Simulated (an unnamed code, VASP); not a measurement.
## Cross-check of H86C89O17 (amorphous poly(ether ketone) with methanol at 300 K) between VASP and the unnamed code

Wanted: the spread between two codes on one cell, functional and k mesh. The cell is taken from a series of runs on this material, whose earlier steps may have relaxed, scaled, displaced or heated it; both programs get it as it stands.

Method: plane waves, with VASP 6.6.1 beside it; PBEsol, in the unnamed code.

### Step 1. Starting point

The cell holds 192 atoms: 89 C, 17 O and 86 H. Cell: a = 12.768 Å, b = 12.768 Å, c = 12.768 Å, α = 90.0°, β = 90.0°, γ = 90.0°. As first built, before any earlier steps moved the atoms or strained the cell (in the runner's words): 3 poly(ether ketone) chains of 2 units, 5 methanol placed at random, at 1.14 g/cm^3; overlaps pushed apart, then 20 ps at 800 K with MMFF94 bonds, angles, torsions, charges and radii (Halgren, J. Comput. Chem. 17, 490 (1996)) in harmonic and 12-6 forms; charges of ions scaled by 0.8. Snapshot after 30 ps at 300 K and fixed volume.

### Step 2. VASP: single point, PBEsol

A single point takes one fixed geometry, so differences don't come from the geometry; what else differs is listed under the comparison.

Lines of VASP's logs that name or quote its potential files are left out.

INCAR reads:

```
SYSTEM = H86C89O17
PREC = Accurate
ENCUT = 600
EDIFF = 1E-06
NELM = 120
ISMEAR = 0
SIGMA = 0.01
LREAL = Auto
ALGO = Normal
GGA = PS
NBANDS = 406
LORBIT = 11
LWAVE = .FALSE.
LCHARG = .FALSE.
ISIF = 2
LASPH = .TRUE.
GGA_COMPAT = .FALSE.
EFERMI = MIDGAP
```

POSCAR reads:

```
H86C89O17
1.0
   12.7677900000      0.0000000000      0.0000000000
    0.0000000000     12.7677900000      0.0000000000
    0.0000000000      0.0000000000     12.7677900000
C O H
89 17 86
Direct
    0.6666600000      0.1079600000      0.4825000000
    0.7543600000      0.1538100000      0.5479400000
    0.7426400000      0.1533600000      0.6575300000
    0.8212900000      0.2004800000      0.7169500000
    0.9011500000      0.2568800000      0.6724400000
    0.8972000000      0.2682300000      0.5626000000
    0.8291000000      0.2112400000      0.4986800000
    0.9883600000      0.3037300000      0.7314300000
    0.0175200000      0.2616400000      0.8344300000
    0.0588400000      0.3357300000      0.9040800000
    0.0831200000      0.2998400000      0.0053100000
    0.0835400000      0.1894000000      0.0272800000
    0.0541600000      0.1209000000      0.9535900000
    0.0214300000      0.1553200000      0.8554100000
    0.0528100000      0.0997500000      0.1839400000
    0.9465100000      0.1217300000      0.1909000000
    0.8887500000      0.0683000000      0.2591000000
    0.9334100000      0.9899400000      0.3238200000
    0.0329100000      0.9533700000      0.3056300000
    0.0931700000      0.0118500000      0.2354400000
    0.8568800000      0.9326100000      0.3916200000
    0.8841300000      0.8977300000      0.4962200000
    0.9657900000      0.9472100000      0.5503200000
    0.9888000000      0.9157900000      0.6519000000
    0.9245100000      0.8458000000      0.6998500000
    0.8438000000      0.7942400000      0.6530300000
    0.8224800000      0.8235400000      0.5494300000
    0.8640300000      0.8295600000      0.8719600000
    0.0503600000      0.6486700000      0.4684800000
    0.1567100000      0.6206100000      0.4306900000
[... 156 atom lines left out ...]
    0.0246500000      0.3390500000      0.2395500000
    0.9086900000      0.4506700000      0.1915200000
    0.4960600000      0.8492000000      0.8844300000
    0.6239400000      0.9120100000      0.8647600000
    0.5908800000      0.8599400000      0.9937900000
    0.5976700000      0.7058100000      0.9369800000
```

KPOINTS reads:

```
Automatic mesh
0
Gamma
1 1 1
0 0 0
```

The projector-augmented-wave data sets are C, O and H (PBE family, release 64).

Command:

```bash
export OMP_NUM_THREADS=3
mpirun -np 1 vasp_gam
```

Numbers of over 12 decimals in the logs are rounded to 6 here.

Output:

```text
[banner, memory and clock lines left out]
running    1 mpi-ranks, on    1 nodes
[...]
Offloading initialized ...    1 GPUs detected
[...]
|                                                                             |
|               ----> ADVICE to this user running VASP <----                  |
|                                                                             |
|     You enforced a specific xc type in the INCAR file but a different       |
|     [... a line on the potential file left out ...]
|     I HOPE YOU KNOW WHAT YOU ARE DOING!                                     |
|                                                                             |

 LDA part: xc-table for (Slater+PW92), standard interpolation
 POSCAR, INCAR and KPOINTS ok, starting setup
[...]
entering main loop
       N       E                     dE             d eps       ncg     rms          rms(c)
DAV:   1     0.424453145065E+04    0.42445E+04   -0.30671E+05   812   0.139E+03
DAV:   2    -0.845741982089E+03   -0.50903E+04   -0.48124E+04  1026   0.309E+02
DAV:   3    -0.134943951148E+04   -0.50370E+03   -0.49800E+03  1000   0.987E+01
DAV:   4    -0.136250368221E+04   -0.13064E+02   -0.13008E+02  1000   0.177E+01
[...]
DAV:  17    -0.125370898882E+04   -0.23639E-05   -0.26926E-05   952   0.130E-02    0.719E-03
DAV:  18    -0.125370899265E+04   -0.38273E-05   -0.17087E-05   896   0.970E-03    0.724E-03
DAV:  19    -0.125370899282E+04   -0.17177E-06   -0.60583E-06   968   0.551E-03
   1 F= -.12537090E+04 E0= -.12537090E+04  d E =0.000000E+00
```

Hardware: 1 × NVIDIA H100 80GB HBM3 (shared with other runs) with 1 MPI rank × 3 threads of AMD EPYC 7R13 (Zen 3), shared host.

Parts of OUTCAR (step 2):

```text
  FREE ENERGIE OF THE ION-ELECTRON SYSTEM (eV)
  ---------------------------------------------------
  free  energy   TOTEN  =     -1253.7089928226 eV

  energy  without entropy=    -1253.7089928226  energy(sigma->0) =    -1253.70899282
```

The run ends at a pressure of 2.42 GPa, with forces up to 4.2 eV/Å.

### Step 3. The unnamed code: single point, PBEsol

The unnamed code runs on its default PAW (the set named soft_2) files.

The same cell, functional and mesh now go to the unnamed code, which takes its cutoff from its data sets.

input.yaml reads:

```yaml
crystal:
  lattice:
    - [12.76779, 0.0, 0.0]
    - [0.0, 12.76779, 0.0]
    - [0.0, 0.0, 12.76779]
  atoms:
    - { symbol: C, position: [0.66666, 0.10796, 0.4825] }
    - { symbol: C, position: [0.75436, 0.15381, 0.54794] }
    - { symbol: C, position: [0.74264, 0.15336, 0.65753] }
    - { symbol: C, position: [0.82129, 0.20048, 0.71695] }
    - { symbol: C, position: [0.90115, 0.25688, 0.67244] }
    - { symbol: C, position: [0.8972, 0.26823, 0.5626] }
    - { symbol: C, position: [0.8291, 0.21124, 0.49868] }
    - { symbol: C, position: [0.98836, 0.30373, 0.73143] }
    - { symbol: O, position: [0.02317, 0.38739, 0.70322] }
    - { symbol: C, position: [0.01752, 0.26164, 0.83443] }
    - { symbol: C, position: [0.05884, 0.33573, 0.90408] }
    - { symbol: C, position: [0.08312, 0.29984, 0.00531] }
    - { symbol: C, position: [0.08354, 0.1894, 0.02728] }
    - { symbol: C, position: [0.05416, 0.1209, 0.95359] }
    - { symbol: C, position: [0.02143, 0.15532, 0.85541] }
    - { symbol: O, position: [0.11964, 0.16154, 0.12631] }
    - { symbol: C, position: [0.05281, 0.09975, 0.18394] }
    - { symbol: C, position: [0.94651, 0.12173, 0.1909] }
    - { symbol: C, position: [0.88875, 0.0683, 0.2591] }
    - { symbol: C, position: [0.93341, 0.98994, 0.32382] }
    - { symbol: C, position: [0.03291, 0.95337, 0.30563] }
    - { symbol: C, position: [0.09317, 0.01185, 0.23544] }
    - { symbol: C, position: [0.85688, 0.93261, 0.39162] }
    - { symbol: O, position: [0.77304, 0.90593, 0.35031] }
    - { symbol: C, position: [0.88413, 0.89773, 0.49622] }
    - { symbol: C, position: [0.96579, 0.94721, 0.55032] }
    - { symbol: C, position: [0.9888, 0.91579, 0.6519] }
    - { symbol: C, position: [0.92451, 0.8458, 0.69985] }
    - { symbol: C, position: [0.8438, 0.79424, 0.65303] }
    - { symbol: C, position: [0.82248, 0.82354, 0.54943] }
[... 156 atom lines left out ...]
    - { symbol: C, position: [0.57966, 0.84837, 0.90741] }
    - { symbol: O, position: [0.62516, 0.7537, 0.88146] }
    - { symbol: H, position: [0.49606, 0.8492, 0.88443] }
    - { symbol: H, position: [0.62394, 0.91201, 0.86476] }
    - { symbol: H, position: [0.59088, 0.85994, 0.99379] }
    - { symbol: H, position: [0.59767, 0.70581, 0.93698] }
kpoints:
  mp_grid: { grid: [1, 1, 1] }
hamiltonian:
  xc: pbesol
scf:
  occupations: { method: fixed }
output:
  forces: true
  stress: true
  populations: true
  dos:
    method: { smearing: { sigma: 0.1 } }
    de: 0.1
    projected: { site_lists: { C: [C], H: [H], O: [O] } }
  eigenvalues: true
```

Command:

```bash
dft run input.yaml --threads 4 --pin off --max-ram 8192MiB --backend cpu --events-out ev --progress --plain --runs-dir out
```

Output:

```text
Engine: dft, aarch64-unknown-linux-gnu
Pseudopotentials: kind: paw
Pseudopotential: C, paw, valence charge 4, recommended cutoff 420 eV (normal), C.paw
Pseudopotential: O, paw, valence charge 6, recommended cutoff 420 eV (normal), O.paw
Pseudopotential: H, paw, valence charge 1, recommended cutoff 420 eV (normal), H.paw
Functional definition: PBEsol
  exchange = pbesol_x
  correlation = pbesol_c
Crystal: 192 atoms, lattice volume = 2081.360 Å³
Basis set: ecut = 420 eV, 40651 PW (Γ), exchange–correlation on 180×180×180 points (8 copies of the dense FFT grid, shifted against one another)
Bands: 464, of which v1, the nominal top of the filled ones, is band 272 counted from 1 (271 counted from 0)
Symmetry: 1 space group operations
Space group: P1 (ITA 1), of the structure as read, at distance tolerance 1.3e-4 Å
k-points: 1
Non-local potential: C, projectors of the file, l = 0: 2, l = 1: 2, l = 2: 1
Non-local potential: O, projectors of the file, l = 0: 2, l = 1: 2, l = 2: 1
Non-local potential: H, projectors of the file, l = 0: 2, l = 1: 1
PAW form: soft (Blöchl's): semilocal exchange-correlation on the pseudo side does not see the compensation charge
PAW frozen core: C, regenerated for the run's functional, and the local potential with it (the file was generated under x = pbe(κ = 0.804, μ = 0.219515), c = pbe(β = 0.066725))
PAW frozen core: O, regenerated for the run's functional, and the local potential with it (the file was generated under x = pbe(κ = 0.804, μ = 0.219515), c = pbe(β = 0.066725))
PAW one-centre angular grid: C, 110 points (default); XC on 64 Gauss nodes
PAW one-centre angular grid: O, 110 points (default); XC on 64 Gauss nodes
PAW one-centre angular grid: H, 110 points (default); XC on 64 Gauss nodes
Initial density: superposition of atomic densities (neutral atoms: chi_scale 0, normalization atom), corrected by the library's trained network
Initial wavefunctions: pseudopotential atomic-orbital guess
Functional: x = pbesol(κ = 0.804, μ = 0.123457), c = pbesol(β = 0.046)
SCF iter   1: F=—  HF=-32816.230690 eV  |F-HF|=—  |Δ(HF+E_count)|=         —  Δρ=6.46e-3  dr2=9.12e-1  ethr=1.77e-3  ⟨swp⟩=5.0  Hψ=1629  notcnv=0  defer=190
preconditioner: auto → Resta (q_TF=auto, 2.182 Å⁻¹)  ε∞=2.5  [insulator: Δε(μ)=2.497 eV  Ē_g=15.335 eV  n_scr=364 (ndim 8)  ℏωp=18.9 eV  f_vac=0.232  ε∞_Penn≈2.5]
SCF iter   2: F=—  HF=-32816.044671 eV  |F-HF|=—  |Δ(HF+E_count)|=   1.86e-1  Δρ=2.79e-3  dr2=1.48e-1  ethr=1.68e-4  ⟨swp⟩=2.0  Hψ=805  notcnv=0  defer=190
SCF iter   3: F=—  HF=-32816.038470 eV  |F-HF|=—  |Δ(HF+E_count)|=   6.20e-3  Δρ=1.43e-3  dr2=4.62e-2  ethr=2.73e-5  ⟨swp⟩=2.0  Hψ=548  notcnv=0  defer=190
SCF iter   4: F=—  HF=-32816.035935 eV  |F-HF|=—  |Δ(HF+E_count)|=   2.53e-3  Δρ=6.59e-4  dr2=1.04e-2  ethr=8.48e-6  ⟨swp⟩=3.0  Hψ=550  notcnv=0  defer=190
SCF iter   5: F=—  HF=-32816.035536 eV  |F-HF|=—  |Δ(HF+E_count)|=   4.00e-4  Δρ=2.10e-4  dr2=1.26e-3  ethr=1.91e-6  ⟨swp⟩=2.0  Hψ=805  notcnv=0  defer=190
SCF iter   6: F=—  HF=-32816.035883 eV  |F-HF|=—  |Δ(HF+E_count)|=   3.47e-4  Δρ=1.17e-4  dr2=3.17e-4  ethr=2.32e-7  ⟨swp⟩=2.0  Hψ=552  notcnv=0  defer=186
SCF iter   7: F=—  HF=-32816.035951 eV  |F-HF|=—  |Δ(HF+E_count)|=   6.77e-5  Δρ=4.74e-5  dr2=4.64e-5  ethr=5.82e-8  ⟨swp⟩=2.0  Hψ=548  notcnv=0  defer=186
SCF iter   8: F=—  HF=-32816.036209 eV  |F-HF|=—  |Δ(HF+E_count)|=   2.58e-4  Δρ=1.90e-5  dr2=7.27e-6  ethr=8.53e-9  ⟨swp⟩=2.0  Hψ=547  notcnv=0  defer=186
SCF iter   9: F=—  HF=-32816.036214 eV  |F-HF|=—  |Δ(HF+E_count)|=   4.47e-6  Δρ=6.72e-6  dr2=1.05e-6  ethr=1.34e-9  ⟨swp⟩=2.0  Hψ=547  notcnv=0  defer=186
SCF iter  10: F=—  HF=-32816.036214 eV  |F-HF|=—  |Δ(HF+E_count)|=   8.00e-7  Δρ=2.48e-6  dr2=1.61e-7  ethr=1.93e-10  ⟨swp⟩=2.0  Hψ=548  notcnv=0  defer=186
SCF iter  11: F=-32816.036215 eV  HF=-32816.036215 eV  |F-HF|=1.23e-8  |Δ(HF+E_count)|=   1.10e-7  Δρ=1.10e-6  dr2=2.81e-8  ethr=1.84e-11  ⟨swp⟩=22.0  Hψ=3394  notcnv=0
SCF 1 converged in 11 iterations: F = -32816.036215 eV  dr2 = 2.81e-8
  greatest PAW one-centre occupation: 0.878 electrons in one spin orbital (limit 2), on the O atom at site 8 (counted from 0), in its partial waves of l = 0
SCF converged after 11 iterations
Free energy (F): -32816.036215 eV
Harris-Foulkes:  -32816.036215 eV  (|F-HF|=1.23e-8)
Internal energy: -32816.036215 eV  (E = F + TS)
E sigma→0 (E₀):  -32816.036215 eV
Fermi energy:    0.133001 eV
--- Per-component energies (eV) ---
  E_band       = -4005.817391
  E_kinetic    = 12216.100438
  E_local      = -39107.282367  (includes V_loc(G=0)·N_el)
  E_nonlocal   = 3425.906031
  E_hartree    = 14270.298376
  E_xc         = -6198.547690
  E_vxc        = -7790.687848  (∫ρ·V_xc dr)
  E_paw        = -11139.641341  (= ΣΔE_a)
  E_vpaw       = -1290.376951  (= ΣTr[D̂ρ^β])
  E_aug_tail   = -0.072938  (compensation charges beyond the density's cutoff)
[...]
--- Löwdin populations: 192 sites ---
  site symbol       q [e]
     0      C      4.4850
     1      C      3.9226
     2      C      4.1391
     3      C      4.1089
     4      C      4.0190
     5      C      4.1057
     6      C      4.1522
     7      C      3.6096
     8      O      6.3713
     9      C      4.0127
    10      C      4.0964
    11      C      4.1466
    12      C      3.7586
    13      C      4.1685
    14      C      4.1112
    15      O      6.2494
    16      C      3.7553
    17      C      4.1547
    18      C      4.1178
    19      C      4.0111
    20      C      4.1119
    21      C      4.1584
    22      C      3.6175
    23      O      6.3915
[...]
184      H      0.8234
   185      H      0.6122
   186      C      4.2100
   187      O      6.5346
   188      H      0.8360
   189      H      0.8221
   190      H      0.8453
   191      H      0.6194
  spilling = 0.012140 (of n_electrons = 544.000000)
```

The job ended after 39 s (4 threads of Arm Neoverse V2, shared host; peak memory 2.9 GiB).

### Step 4. Comparison

Known differences besides the potentials themselves: fixed occupations in the unnamed code, narrow Gaussian smearing in VASP; the cutoff is 420 eV in the unnamed code and 600 eV in VASP (PREC = Accurate, projectors in real space); the unnamed code makes its cores anew for this functional, VASP keeps those of its PBE data sets. Total energies have different zeros and are not compared.

The two programs side by side:

```
              quantity  unnamed  VASP  difference
        pressure (GPa)    2.24   2.42       -0.18
gap on the k mesh (eV)   2.324  2.316      +0.008
```

Forces on 10 of the 192 atoms, those with the largest forces and the largest differences (eV/Å; atoms numbered as in POSCAR):

```
atom         unnamed x, y, z            VASP x, y, z
  C8   -1.513, -0.018, 0.460   -1.699, -0.476, 0.606
 C12     0.592, 3.767, 1.658     0.584, 3.822, 1.553
 C25    0.679, -1.468, 3.022    0.678, -1.445, 2.918
 C59   -0.484, 3.234, -0.697   -0.484, 3.228, -0.745
 C61    1.165, -3.032, 2.556    1.169, -3.056, 2.577
 C76   -1.689, 2.709, -1.545   -1.697, 2.710, -1.583
 O90    0.975, 1.205, -0.806    1.180, 1.701, -0.971
 O94    0.231, 0.036, -1.755    0.396, 0.186, -2.275
H119    -3.244, 0.671, 0.664    -3.258, 0.674, 0.667
H174  -2.967, -0.167, -2.164  -2.983, -0.168, -2.174
```

The forces differ by 80 meV/Å r.m.s., which is 8.4 % of the r.m.s. force of 0.943 eV/Å (both taken over all components). A gap on the mesh is an upper bound, since the band edges may lie between its points.

### Step 5. Outcome

- r.m.s. force difference (single point, PBEsol): 8.4 % of the r.m.s. force

The r.m.s. force difference is 8.4 % of the r.m.s. force (single point, PBEsol), beyond the 3 % picked in this series as the mark of a large difference. What causes the difference of the single point, PBEsol pair stays open here. How closely two codes agree says nothing of how well the functional describes the real material.

[Lines on the potential files, build, host, timing and source positions are cut from VASP's logs without a mark.]

[Logs are printed without paths, hosts, clocks, repeated set-up lines and the standing remarks that a program may print on its own settings, such as how far it seeks lower states.]

[Hosts, paths, dates, database ids (printed as entryN), source tags and the programs' standing remarks are cut or masked in the printed files.]

[VASP runs that did not converge can be left out without a line of their own.]

[The MMFF94 radii named for the starting cell were scaled by 0.96; in molecules described by MMFF94, hydrogen bound to N, O or S took a small fixed 12-6 site in their place.]
